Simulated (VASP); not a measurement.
# A slab model of a few sheets of TiNF

Aim: model a few sheets of TiNF by a slab and find how far its highest filled level lies below the vacuum.

Program: VASP 6.6.1. Level of theory: PBEsol, no spin polarisation; plane waves and PAW (F, Ti, N). Results are calculated unless marked as measured.

Most raw output is cut from this account.

## (1) Starting point

The cell holds 12 atoms: 4 F, 4 Ti and 4 N. Its edges and angles: a = 3.062 Å, b = 3.964 Å, c = 27.206 Å, α = 90.0°, β = 90.0°, γ = 90.0°. It derives from TiNF. a few sheets cut from a layered arrangement of the crystal. Vacuum lies along c.

## (2) Relaxing the slab

All atoms relax at the fixed cell.

INCAR reads:

```
SYSTEM = TiNF
PREC = Normal
ENCUT = 400
EDIFF = 1E-05
NELM = 120
ISMEAR = 0
SIGMA = 0.05
LREAL = .FALSE.
ALGO = Fast
GGA = PS
NBANDS = 44
LORBIT = 11
LWAVE = .FALSE.
LCHARG = .FALSE.
KPAR = 4
IBRION = 2
NSW = 40
ISIF = 2
EDIFFG = -0.03
POTIM = 0.4
MAXMIX = 40
IDIPOL = 3
LDIPOL = .TRUE.
DIPOL = 0.5 0.5 0.5
```

POSCAR reads:

```
TiNF
1.0
    3.0620040000      0.0000000000      0.0000000000
    0.0000000000      3.9643870000      0.0000000000
    0.0000000000      0.0000000000     27.2056991612
F Ti N
4 4 4
Direct
    0.5000000000      0.5000000000      0.7243224680
    0.0000000000      0.0000000000      0.5649855170
    0.5000000000      0.5000000000      0.4350144830
    0.0000000000      0.0000000000      0.2756775320
    0.0000000000      0.5000000000      0.6747669030
    0.5000000000      0.0000000000      0.6145410820
    0.0000000000      0.5000000000      0.3854589180
    0.5000000000      0.0000000000      0.3252330970
    0.0000000000      0.0000000000      0.6622103580
    0.5000000000      0.5000000000      0.6270976270
    0.0000000000      0.0000000000      0.3729023730
    0.5000000000      0.5000000000      0.3377896420
```

KPOINTS reads:

```
Automatic mesh
0
Gamma
8 6 1
0 0 0
```

The projector-augmented-wave data sets are F, Ti and N (PBE family, release 64).

Launch:

```sh
$ mpirun -np 4 vasp_std
```

Elapsed: 80 s, on 4 MPI ranks of Intel Xeon 6975P-C (Granite Rapids), shared host; peak memory 1.3 GiB.

This run has no spin polarisation, although Ti can carry a moment. The gap is read on the k-mesh alone, so it is an upper bound where the band edges lie off the mesh. LASPH is off, so gradient terms of the non-spherical density inside the spheres are left out; for open d or f shells this can shift gaps and moments. The PAW data sets were made with PBE, which is usual practice but a small mismatch for other functionals. The data set Ti keeps the semicore shell frozen, which is cheaper and a little less accurate. The run keeps the 8 symmetry operations of its start, so it cannot find a distortion of lower symmetry.

Step by step:

```csv
step,energy less that of the first step (eV),largest force (eV/Å)
1,0.0000,0.3846
2,-0.0151,0.1712
3,-0.0161,0.2642
4,-0.0260,0.1409
5,-0.0316,0.1303
6,-0.0336,0.0334
7,-0.0337,0.0315
8,-0.0337,0.0414
9,-0.0337,0.0183
```

The atoms that moved most (Å):

```csv
atom,dx,dy,dz,length
F4,0.000,0.000,0.049,0.049
F1,0.000,0.000,-0.049,0.049
F2,0.000,0.000,0.046,0.046
F3,0.000,0.000,-0.046,0.046
N10,0.000,0.000,-0.025,0.025
N11,0.000,0.000,0.025,0.025
N12,0.000,0.000,-0.023,0.023
N9,0.000,0.000,0.023,0.023
```

Final coordinates:

```xyz
12
Lattice="3.0620 0.0000 0.0000 0.0000 3.9644 0.0000 0.0000 0.0000 27.2057" Properties=species:S:1:pos:R:3
F     1.5310    1.9822   19.6572
F     0.0000    0.0000   15.4168
F     1.5310    1.9822   11.7889
F     0.0000    0.0000    7.5485
Ti    0.0000    1.9822   18.3407
Ti    1.5310    0.0000   16.7333
Ti    0.0000    1.9822   10.4724
Ti    1.5310    0.0000    8.8650
N     0.0000    0.0000   18.0386
N     1.5310    1.9822   17.0356
N     0.0000    0.0000   10.1701
N     1.5310    1.9822    9.1671
```

Numbers from this step:

```yaml
electronic_cycles: 78
electrons: 64
free_energy_toten: -101.7026 eV
fermi_energy: -2.750 eV
metallic: no
dipole_moment: 0, 0, 0 e·Å
gap_on_the_k_mesh: 0.5392 eV
least_direct_gap_on_the_k_mesh: 0.5392 eV
```

The run ended after 9 ionic steps, 0.034 eV below its first step, once the forces on the free atoms met EDIFFG = -0.03.

## (3) Vacuum level and density of states

A static run writes the electrostatic potential without exchange and correlation (LVHAR), which is flat in the vacuum and gives the level to count from. The dipole correction cancels the field that unlike faces would set up across the vacuum.

INCAR reads:

```
SYSTEM = TiNF
PREC = Normal
ENCUT = 400
EDIFF = 1E-06
NELM = 120
ISMEAR = 0
SIGMA = 0.05
LREAL = .FALSE.
ALGO = Fast
GGA = PS
NBANDS = 60
LORBIT = 11
LWAVE = .FALSE.
LCHARG = .TRUE.
IDIPOL = 3
LDIPOL = .TRUE.
DIPOL = 0.5 0.5 0.5
LVHAR = .TRUE.
LVACPOTAV = .TRUE.
LELF = .TRUE.
NEDOS = 1500
```

POSCAR reads:

```
TiNF
1.0
    3.0620040000      0.0000000000      0.0000000000
    0.0000000000      3.9643870000      0.0000000000
    0.0000000000      0.0000000000     27.2056991612
F Ti N
4 4 4
Direct
    0.5000000000      0.5000000000      0.7225386906
    0.0000000000      0.0000000000      0.5666764722
    0.5000000000      0.5000000000      0.4333235278
    0.0000000000      0.0000000000      0.2774613094
    0.0000000000      0.5000000000      0.6741481662
    0.5000000000      0.0000000000      0.6150656857
    0.0000000000      0.5000000000      0.3849343143
    0.5000000000      0.0000000000      0.3258518338
    0.0000000000      0.0000000000      0.6630450516
    0.5000000000      0.5000000000      0.6261775761
    0.0000000000      0.0000000000      0.3738224239
    0.5000000000      0.5000000000      0.3369549484
```

KPOINTS is that of step 2.

KPOINTS_OPT reads:

```
Line mode
14
Line-mode
Reciprocal
  0.00000000   0.00000000   0.00000000 GAMMA
  0.50000000   0.00000000   0.00000000 X

  0.50000000   0.00000000   0.00000000 X
  0.50000000   0.50000000   0.00000000 S

  0.50000000   0.50000000   0.00000000 S
  0.00000000   0.50000000   0.00000000 Y

  0.00000000   0.50000000   0.00000000 Y
  0.00000000   0.00000000   0.00000000 GAMMA

  0.00000000   0.00000000   0.00000000 GAMMA
  0.50000000   0.50000000   0.00000000 S
```

Launch:

```sh
$ mpirun -np 4 vasp_std
```

Run time: 69 s. Hardware: 4 MPI ranks; peak memory 0.99 GiB.

This step gave:

```yaml
electronic_cycles: 26
fermi_energy: -2.755 eV
least_gap_on_mesh_and_path: 0.5389 eV
least_direct_gap_on_mesh_and_path: 0.5389 eV
vacuum_levels: 3.605, 3.605 eV
ionisation_potentials_of_the_upper_and_lower_face: 6.586, 6.586 eV
electron_affinities_of_the_upper_and_lower_face: 6.047, 6.047 eV
```

The electronic bands at the labelled points (eV, zero at the valence-band top; v1 is the highest filled band, c1 the lowest empty one):

```csv
point,v4,v3,v2,v1,c1,c2,c3,c4
Γ,-1.19,-1.19,0.00,0.00,0.54,0.54,1.36,1.36
0.46 of the way,-1.42,-1.41,-1.26,-1.26,1.21,1.21,1.72,1.72
X,-1.54,-1.54,-1.54,-1.54,1.60,1.60,1.60,1.60
0.46 of the way,-1.47,-1.47,-1.47,-1.47,1.20,1.20,1.20,1.20
S,-2.76,-2.76,-2.76,-2.76,1.91,1.91,1.91,1.91
0.54 of the way,-2.18,-2.18,-2.17,-2.17,1.45,1.45,1.45,1.45
Y,-2.19,-2.19,-2.18,-2.18,1.09,1.09,1.09,1.09
0.46 of the way,-2.10,-2.09,-2.08,-2.08,1.14,1.14,1.39,1.39
Γ,-1.19,-1.19,0.00,0.00,0.54,0.54,1.36,1.36
0.54 of the way,-2.12,-2.12,-1.42,-1.42,1.21,1.21,1.41,1.41
S,-2.76,-2.76,-2.76,-2.76,1.91,1.91,1.91,1.91
```

Of the projections kept (F, Ti, N), the largest for each band there; the rest of the weight can lie on other orbitals:

```csv
point,v4,v3,v2,v1,c1,c2,c3,c4
Γ,N 0.55,N 0.55,N 0.74,N 0.74,Ti 1.00,Ti 1.00,Ti 0.98,Ti 0.98
X,N 0.63,N 0.63,N 0.63,N 0.63,Ti 0.81,Ti 0.81,Ti 0.81,Ti 0.81
S,Ti 0.50,Ti 0.50,Ti 0.50,Ti 0.50,Ti 0.91,Ti 0.91,Ti 0.91,Ti 0.91
Y,F 0.38,F 0.38,F 0.39,F 0.39,Ti 0.93,Ti 0.93,Ti 0.93,Ti 0.93
Γ,N 0.55,N 0.55,N 0.74,N 0.74,Ti 1.00,Ti 1.00,Ti 0.98,Ti 0.98
S,Ti 0.50,Ti 0.50,Ti 0.50,Ti 0.50,Ti 0.91,Ti 0.91,Ti 0.91,Ti 0.91
```

The density of states has structure finer than the step of the table below, so its rows give means over 1 eV, whole bins alone (the curve runs from -12.0 to 8.46 eV). Peaks (eV: height): total -5.5: 39.1, -5.0: 22.7, -4.7: 22.1, 2.2: 25.7; F p -5.5: 23.5, -5.0: 12.0, -4.7: 12.1; Ti s -5.8: 1.87, -5.4: 0.803, -5.1: 0.756, -3.8: 0.566; Ti p -5.5: 1.69, -5.0: 1.96, -4.8: 1.53, -4.7: 1.15; Ti d 1.4: 13.8, 2.2: 22.5, 2.5: 11.0, 4.8: 14.4.

Means over bins of 0.077 eV. The density of states by energy, zero at the valence-band top; means over each step; values in states/eV/cell:

```csv
energy (eV),total,F p,Ti s,Ti p,Ti d,N s,N p
-7,0,0,0,0,0,0,0
-6,8.36,4.41,0.558,0.274,1.46,0.0279,0.539
-5,17.2,8.99,0.407,1.02,2.83,0.0546,1.47
-4,5.76,1.66,0.177,0.380,1.41,0.0190,1.38
-3,7.39,1.29,0.0907,0.700,1.88,0.0308,2.39
-2,6.75,0.878,0.0700,0.455,1.53,0.0420,2.54
-1,2.42,0.117,0.0757,0.248,0.379,0.0123,1.17
0,0.136,7.6e-4,0,0.0235,0.0312,0,0.0680
1,5.68,0.216,0.0530,0.122,4.56,0.0157,0.321
2,15.1,0.477,0.145,0.257,12.8,0.0139,0.805
3,3.17,0.0551,0.145,0.0516,2.37,0.00400,0.390
4,4.71,0.193,0.00959,0.226,3.25,0.106,0.394
5,7.65,0.286,0.0110,0.320,5.10,0.173,1.13
6,4.54,0.123,0.0904,0.126,2.33,0.0989,0.756
7,2.20,0.0560,0.0176,0.0746,0.111,0.0207,0.0933
```

The planar average of the electrostatic potential oscillates, so the rows of the table below give means over windows of 1.55 Å about each position, cut where the curve ends. Its maxima inside the range that stand out by 2 % of the span (Å: eV): 8.2: -0.0654, 9.7: -6.44, 11.2: -0.0678, 13.6: 6.35, 16.0: -0.0678, 17.5: -6.44, 19.0: -0.0654. Its minima: 7.8: -1.22, 9.2: -7.59, 10.1: -7.59, 11.6: -1.22, 15.6: -1.22, 17.1: -7.59, 18.0: -7.59, 19.4: -1.22.

Zero at the Fermi level. Table of planar average of the electrostatic potential by height; means over each step:

```csv
height (Å),planar average of the electrostatic potential (eV)
0.78,6.37
2.33,6.37
3.88,6.37
5.43,6.36
6.98,3.39
8.53,-3.33
10.08,-6.31
11.63,0.235
13.18,6.15
14.73,3.97
16.28,-2.84
17.83,-6.71
19.38,-0.287
20.93,6.00
22.48,6.37
24.03,6.37
25.58,6.37
```

Density of states in the PAW spheres, an atom over height of the layer and energy from the Fermi level.

Values in states/eV, 22 rows by 12 columns, each cell a mean:
```
0.00 0.05 0.00 0.00 0.05 0.00 0.00 0.05 0.00 0.00 0.05 0.00
0.00 0.01 0.01 0.01 0.01 0.00 0.00 0.01 0.01 0.01 0.01 0.00
0.00 0.01 0.03 0.03 0.01 0.00 0.00 0.01 0.03 0.03 0.01 0.00
0.00 0.05 0.04 0.04 0.05 0.00 0.00 0.05 0.04 0.04 0.05 0.00
0.01 0.06 0.13 0.13 0.06 0.01 0.01 0.06 0.13 0.13 0.06 0.01
0.07 0.41 0.68 0.68 0.41 0.07 0.07 0.41 0.68 0.68 0.41 0.07
0.14 0.37 0.52 0.52 0.37 0.13 0.13 0.37 0.52 0.52 0.37 0.14
0.28 0.55 0.67 0.67 0.55 0.28 0.28 0.55 0.67 0.67 0.55 0.28
0.28 0.66 0.70 0.70 0.66 0.28 0.28 0.66 0.70 0.70 0.66 0.28
0.30 0.70 0.63 0.63 0.70 0.30 0.30 0.70 0.63 0.63 0.70 0.30
0.38 0.62 0.54 0.54 0.62 0.38 0.38 0.62 0.54 0.54 0.62 0.38
0.37 0.50 0.41 0.41 0.50 0.37 0.37 0.50 0.41 0.41 0.50 0.37
0.31 0.49 0.34 0.34 0.48 0.30 0.30 0.48 0.34 0.34 0.49 0.31
1.21 0.61 0.31 0.31 0.61 1.21 1.21 0.61 0.31 0.31 0.61 1.21
2.23 1.01 0.40 0.40 1.00 2.22 2.22 1.00 0.40 0.40 1.01 2.23
2.15 1.10 0.36 0.36 1.10 2.15 2.15 1.10 0.36 0.36 1.10 2.15
2.83 1.33 0.28 0.28 1.33 2.84 2.84 1.33 0.28 0.28 1.33 2.83
0.51 0.41 0.16 0.16 0.41 0.52 0.52 0.41 0.16 0.16 0.41 0.51
0.00 0.01 0.00 0.00 0.01 0.00 0.00 0.01 0.00 0.00 0.01 0.00
0.00 0.00 0.00 0.00 0.00 0.00 0.00 0.00 0.00 0.00 0.00 0.00
0.00 0.00 0.00 0.00 0.00 0.00 0.00 0.00 0.00 0.00 0.00 0.00
0.00 0.00 0.00 0.00 0.00 0.00 0.00 0.00 0.00 0.00 0.00 0.00
```
Columns: height of the layer (Å) from 7.5 to 19.7 (not evenly spaced); rows upwards: energy from the Fermi level (eV) from -7.9 to 0.5.

Valence density in the ca plane at fractional y = 0.000, with atoms of F and Ti and N within 0.2 Å of it. It is the smooth field of the valence electrons, not physical close to the nuclei.

Ten steps, logarithmic in the rise over the least value, from '0' (0 e/Å³) to '9' (12 e/Å³), each cell a mean:
```
23567631000000014797422467642000000000000000
23455420000000002454322345431000000000000000
33332210000000000122333332210000000000000000
44211100000000000001344321100000000000000000
43221100000000000011344322110000000000000000
33333210000000001233333334321000000000000000
23466521000000013676422356542000000000000000
23577631000000014898522467752100000000000000
```
Columns run along c (16.0 Å, from fractional 0.33 to 0.91 of the cell), rows up along a (3.1 Å). Atoms in or near the plane, at fractional coordinates: F at (0.57, 0.00), Ti at (0.62, 0.50), N at (0.66, 0.00), N at (0.37, 0.00).

ELF in the ca plane at fractional y = 0.000, with atoms of F and Ti and N within 0.2 Å of it. It is the smooth field of the valence electrons, not physical close to the nuclei.

Values in units of 1e-1, 5 rows by 16 columns, each cell a mean:
```
0.0 0.0 0.0 0.0 0.3 4.4 7.7 4.5 5.7 7.2 5.1 0.2 0.5 4.5 7.7 3.9
0.0 0.0 0.0 0.0 0.0 1.3 4.0 1.5 2.3 5.5 1.7 0.1 0.1 1.3 4.1 1.1
0.0 0.0 0.0 0.0 0.0 0.5 0.7 0.2 0.4 1.6 0.3 0.2 0.2 0.2 0.7 0.2
0.0 0.0 0.0 0.0 0.0 2.6 6.0 2.5 3.7 7.1 2.9 0.1 0.1 2.2 6.1 2.0
0.0 0.0 0.0 0.0 0.0 4.2 7.4 5.0 6.0 6.0 5.7 0.5 0.2 4.9 7.3 4.3
```
Columns run along c (16.0 Å, from fractional 0.04 to 0.63 of the cell), rows up along a (3.1 Å). Atoms in or near the plane, at fractional coordinates: F at (0.57, 0.00), F at (0.28, 0.00), Ti at (0.62, 0.50), Ti at (0.33, 0.50), N at (0.37, 0.00).

Electrostatic potential energy in the ca plane at fractional y = 0.000, with atoms of F and Ti and N within 0.2 Å of it. With pseudopotentials it is smooth inside the atoms' cores, unlike the true potential.

Ten even steps from '0' (-53 eV) to '9' (4 eV), each cell a mean:
```
99999999999501788840069999999999810388871028
99999999999977777776789999999999987777777689
99999999999998766678999999999999998776677899
99999999999997665678999999999999998765567899
99999999999997766678999999999999998766667899
99999999999988776778899999999999998777777899
99999999999734777762379999999999953687774259
99999999999300688831149999999999700288861117
```
Columns run along c (16.0 Å, from fractional 0.12 to 0.70 of the cell; values clipped at the 3rd and 97th percentile), rows up along a (3.1 Å). Atoms in or near the plane, at fractional coordinates: F at (0.57, 0.00), F at (0.28, 0.00), Ti at (0.62, 0.50), Ti at (0.33, 0.50), N at (0.66, 0.00), N at (0.37, 0.00).

The map of layer states is cut here 0.5 eV above the Fermi level, so it leaves out the states above that.

The vacuum level lies 6.59 eV above the highest filled level at the upper face; both faces agree, as the slab has next to no dipole.

The program found no field-free point at its default tolerance, but its printed level agrees with the flat part of the planar average.

## (4) Derived quantities

This step: slab, PBEsol; plane waves and PAW (VASP 6.6.1).

Derived from the runs above.

This step gave:

```
ionisation potential at the upper face : 6.586 eV
```

## (5) Results

```
ionisation potential of the clean slab : 6.59 eV
```

What this shows: The ionisation potential is 6.59 eV at both faces. The atom that ends on top (F) moved inwards by 0.05 Å, counted from the mean of all atoms. Semilocal band edges put the ionisation potential too low and the gap too small. The cell in the plane was kept as given and was not relaxed here. The slab has a gap, so the level below the vacuum is counted from the highest filled level.

[Lines on the potential files, build, host, timing and source positions are cut from VASP's logs without a mark.]

[Logs are printed without paths, hosts, clocks, repeated set-up lines and the standing remarks that a program may print on its own settings, such as how far it seeks lower states.]

[Hosts, paths, dates, database ids (printed as entryN), source tags and the programs' standing remarks are cut or masked in the printed files.]

[Runs that stopped without an error message from VASP are left out.]

[In band tables of VASP the shares of atoms and orbitals are scaled to a sum of 1 inside the atoms' spheres.]
